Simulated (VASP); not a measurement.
# Cd3Pt in VASP: reference runs

Reference runs on Cd3Pt: the cell as given.

Everything below comes from runs of VASP 6.6.1. Logs are shortened: lines on timing, memory, paths and dates and some standing lists are left out, and cuts for length are marked.

### 1 The cell of the first run

The cell holds a slab with vacuum, 12 atoms: a = 4.152 Å, b = 4.152 Å, c = 25.789 Å, α = 90.00°, β = 90.00°, γ = 90.00°.

### 2 Single point, PBE (the (0 0 1) slab of Cd3Pt, cut from the database cell, not relaxed)

Input file INCAR:

```
  PREC = Accurate
  ENCUT = 520
  EDIFF = 1E-7
  ISMEAR = -1
  SIGMA = 0.05
  LREAL = F
  LASPH = T
  NELM = 80
  ALGO = Normal
  ISIF = 2
  LWAVE = F
  LCHARG = F
  LDIPOL = T
  IDIPOL = 3
  DIPOL = 0.5 0.5 0.500
  GGA = PE
  NBANDS = 81
```

Input file KPOINTS:

```
Automatic mesh
0
Gamma
  7 7 1
```

Input file POSCAR:

```
Cd3Pt
1.0
    4.1520045800      0.0000000000      0.0000000000
    0.0000000000      4.1520045800      0.0000000000
    0.0000000000      0.0000000000     25.7891977000
Cd Pt
9 3
Direct
    0.5000000000      0.0000000000      0.2908194387
    0.0000000000      0.5000000000      0.2908194387
    0.0000000000      0.0000000000      0.3744916632
    0.0000000000      0.5000000000      0.4581638877
    0.5000000000      0.0000000000      0.4581638877
    0.5000000000      0.5000000000      0.5418361123
    0.5000000000      0.0000000000      0.6255083368
    0.0000000000      0.5000000000      0.6255083368
    0.0000000000      0.0000000000      0.7091805613
    0.5000000000      0.5000000000      0.3744916632
    0.0000000000      0.0000000000      0.5418361123
    0.5000000000      0.5000000000      0.7091805613
```

Potentials or basis: VASP PAW PBE potentials, release 64 (Cd, Pt).

Run with:

```bash
$ cat potpaw_PBE.64/Cd/POTCAR potpaw_PBE.64/Pt/POTCAR > POTCAR
$ mpirun -np 1 vasp_std > vasp.out
```

OUTCAR:

```text
PREC = Accurate
   ENCUT = 520
   EDIFF = 1E-7
   ISMEAR = -1
   LREAL = F
   LASPH = T
   NELM = 80
   ISIF = 2
   GGA = PE

 ion  position               nearest neighbor table
   1  0.500  0.000  0.291-   2 2.94   2 2.94   2 2.94   2 2.94  10 2.99  10 2.99   3 2.99   3 2.99

   2  0.000  0.500  0.291-   1 2.94   1 2.94   1 2.94   1 2.94   3 2.99  10 2.99  10 2.99   3 2.99

   3  0.000  0.000  0.374-  10 2.94  10 2.94  10 2.94  10 2.94   2 2.99   1 2.99   1 2.99   2 2.99
                             5 2.99   5 2.99   4 2.99   4 2.99
   4  0.000  0.500  0.458-   5 2.94   5 2.94   5 2.94   5 2.94   3 2.99  10 2.99  10 2.99   3 2.99
                             6 2.99   6 2.99  11 2.99  11 2.99
   5  0.500  0.000  0.458-   4 2.94   4 2.94   4 2.94   4 2.94  10 2.99   3 2.99  10 2.99   3 2.99
                             6 2.99   6 2.99  11 2.99  11 2.99
   6  0.500  0.500  0.542-  11 2.94  11 2.94  11 2.94  11 2.94   8 2.99   8 2.99   7 2.99   7 2.99
                             4 2.99   5 2.99   5 2.99   4 2.99
   7  0.500  0.000  0.626-   8 2.94   8 2.94   8 2.94   8 2.94  12 2.99  12 2.99   9 2.99   9 2.99
                             6 2.99  11 2.99  11 2.99   6 2.99
   8  0.000  0.500  0.626-   7 2.94   7 2.94   7 2.94   7 2.94   9 2.99  12 2.99  12 2.99   9 2.99
                             6 2.99  11 2.99   6 2.99  11 2.99
   9  0.000  0.000  0.709-  12 2.94  12 2.94  12 2.94  12 2.94   8 2.99   7 2.99   7 2.99   8 2.99

  10  0.500  0.500  0.374-   3 2.94   3 2.94   3 2.94   3 2.94   2 2.99   2 2.99   1 2.99   1 2.99
                             4 2.99   5 2.99   4 2.99   5 2.99
  11  0.000  0.000  0.542-   6 2.94   6 2.94   6 2.94   6 2.94   8 2.99   8 2.99   7 2.99   7 2.99
                             5 2.99   4 2.99   5 2.99   4 2.99
  12  0.500  0.500  0.709-   9 2.94   9 2.94   9 2.94   9 2.94   8 2.99   8 2.99   7 2.99   7 2.99

  LATTYP: Found a simple tetragonal cell.
 ALAT       =     4.1520045800
 C/A-ratio  =     6.2112642708

  Lattice vectors:

 A1 = (   4.1520045800,   0.0000000000,   0.0000000000)
 A2 = (   0.0000000000,   4.1520045800,   0.0000000000)
 A3 = (   0.0000000000,   0.0000000000,  25.7891977000)

Analysis of symmetry for initial positions (statically):
=====================================================================
 Subroutine PRICEL returns:
 Original cell was already a primitive cell.

 Routine SETGRP: Setting up the symmetry group for a
 simple tetragonal supercell.

 Subroutine GETGRP returns: Found  8 space group operations
 (whereof  8 operations were pure point group operations)
 out of a pool of 16 trial point group operations.

[... 140 lines left out ...]
  volume/ion in A,a.u.               =      37.05       250.02
  Fermi-wavevector in a.u.,A,eV,Ry     =   1.108452  2.094670 16.716999  1.228665
  Thomas-Fermi vector in A             =   2.244979
   LORBIT       =      0    0 simple, 1 ext, 2 COOP (PROOUT), +10 PAW based schemes
   GGA     = PE    functional components
   LHFCALC =     F    Hartree Fock is set to
   AEXX    =    0.0000 exact exchange contribution
   IVDW    =     0    specifies the selected vdW correction
   LEPSILON=     F    determine dielectric tensor
   LRPA    =     F    only Hartree local field effects (RPA)
 non-spin polarized calculation
  energy-cutoff  :      520.00
  volume of cell :      444.58
 maximum number of plane-waves:     12018
 NGX is ok and might be reduce to    32
   NGX = 15   NGY = 15   NGZ = 95

 dipolmoment           0.000000      0.000000     -0.285859 electrons x Angstroem

 number of electron     138.0000009 magnetization

 dipolmoment           0.000000      0.000000      0.040813 electrons x Angstroem

 Free energy of the ion-electron system (eV)
  ---------------------------------------------------
  ext. energy  EPLUGINS =         0.00000000
  ---------------------------------------------------
  free energy    TOTEN  =       -25.26571240 eV

  energy without entropy =      -25.24775608  energy(sigma->0) =      -25.25673424

 E-fermi :   0.2813     XC(G=0):  -6.6989

 val. band max:        0.2728234882   @ k =   0.2857   0.0000   0.0000
 cond. band min:       0.3692406472   @ k =   0.1429   0.0000   0.0000
 fundamental gap:      0.0964171590
 Fermi energy:         0.2813039333

 k-point     1 :       0.0000    0.0000    0.0000
  band No.  band energies     occupation
      1      -9.7331      2.00000
      2      -9.6665      2.00000
      3      -9.5964      2.00000
      4      -9.5948      2.00000
      5      -9.5150      2.00000
      6      -9.5150      2.00000
[... 829 lines left out ...]
     80       3.0737      0.00000
     81       4.2091      0.00000

------------------------ aborting loop because EDIFF is reached ----------------------------------------

 vacuum level on the upper side and lower side of the slab       (xc-potential included)         0.170        -0.286

  FORCE on cell =-STRESS in cart. coord.  units (eV):
  Direction    XX          YY          ZZ          XY          YZ          ZX
  --------------------------------------------------------------------------------------
  -------------------------------------------------------------------------------------
  Total        1.7375217      1.7375217      1.2702558      0.0000000      0.0000000     -0.0000000
  in kB        6.2616291      6.2616291      4.5777101      0.0000000      0.0000000     -0.0000000
  external PRESSURE =       5.7003228 kB  Pullay stress =       0.0000000 kB

 VOLUME and BASIS-vectors are now :
 -----------------------------------------------------------------------------
  energy-cutoff  :      520.00
  volume of cell :      444.58
      direct lattice vectors                 reciprocal lattice vectors
     4.152004580  0.000000000  0.000000000     0.240847519  0.000000000  0.000000000
     0.000000000  4.152004580  0.000000000     0.000000000  0.240847519  0.000000000
     0.000000000  0.000000000 25.789197700     0.000000000  0.000000000  0.038775925

 POSITION                                       TOTAL-FORCE (eV/Angst)
 -----------------------------------------------------------------------------------
      2.07600      0.00000      7.50000         0.000000      0.000000     -0.211917
      0.00000      2.07600      7.50000         0.000000      0.000000     -0.211917
      0.00000      0.00000      9.65784        -0.000000      0.000000      0.057461
      0.00000      2.07600     11.81568         0.000000      0.000000      0.025052
      2.07600      0.00000     11.81568         0.000000      0.000000      0.025052
      2.07600      2.07600     13.97352         0.000000     -0.000000     -0.068578
      2.07600      0.00000     16.13136         0.000000      0.000000      0.215293
      0.00000      2.07600     16.13136         0.000000      0.000000      0.215293
      0.00000      0.00000     18.28920         0.000000      0.000000      1.057636
      2.07600      2.07600      9.65784         0.000000      0.000000      0.134410
      0.00000      0.00000     13.97352         0.000000      0.000000      0.145321
      2.07600      2.07600     18.28920        -0.000000      0.000000     -1.383107
 -----------------------------------------------------------------------------------
    total drift:                                0.000000      0.000000     -0.000783

  FREE ENERGIE OF THE ION-ELECTRON SYSTEM (eV)
  ---------------------------------------------------
  free  energy   TOTEN  =       -25.2657123967 eV

  energy  without entropy=      -25.2477560775  energy(sigma->0) =      -25.25673424

 vacuum level on the upper side and lower side of the slab         4.810         4.356
```

Run time: 12 min. Hardware: 1 thread of Intel Xeon Platinum 8488C (Sapphire Rapids), shared host; peak memory 0.61 GiB.

What came out:

- Free energy: -25.2657 eV
- Largest force: 1.383 eV/Å
- Band gap on the k mesh: none (metal or under the smearing width)

Forces on the atoms (eV/Å):
```
Cd   0.000  0.000 -0.212
Cd   0.000  0.000 -0.212
Cd   0.000  0.000  0.057
Cd   0.000  0.000  0.025
Cd   0.000  0.000  0.025
Cd   0.000  0.000 -0.069
Cd   0.000  0.000  0.215
Cd   0.000  0.000  0.215
Cd   0.000  0.000  1.058
Pt   0.000  0.000  0.134
Pt   0.000  0.000  0.145
Pt   0.000  0.000 -1.383
```

Levels at points of the mesh, in eV from the Fermi level:
```
           k point  band 67  band 68  band 69  band 70  band 71  band 72
(0.00, 0.00, 0.00)    -0.13     0.33     0.33     1.46     1.46     2.93
```

Spin-orbit coupling is left out, which matters for the levels of Pt.
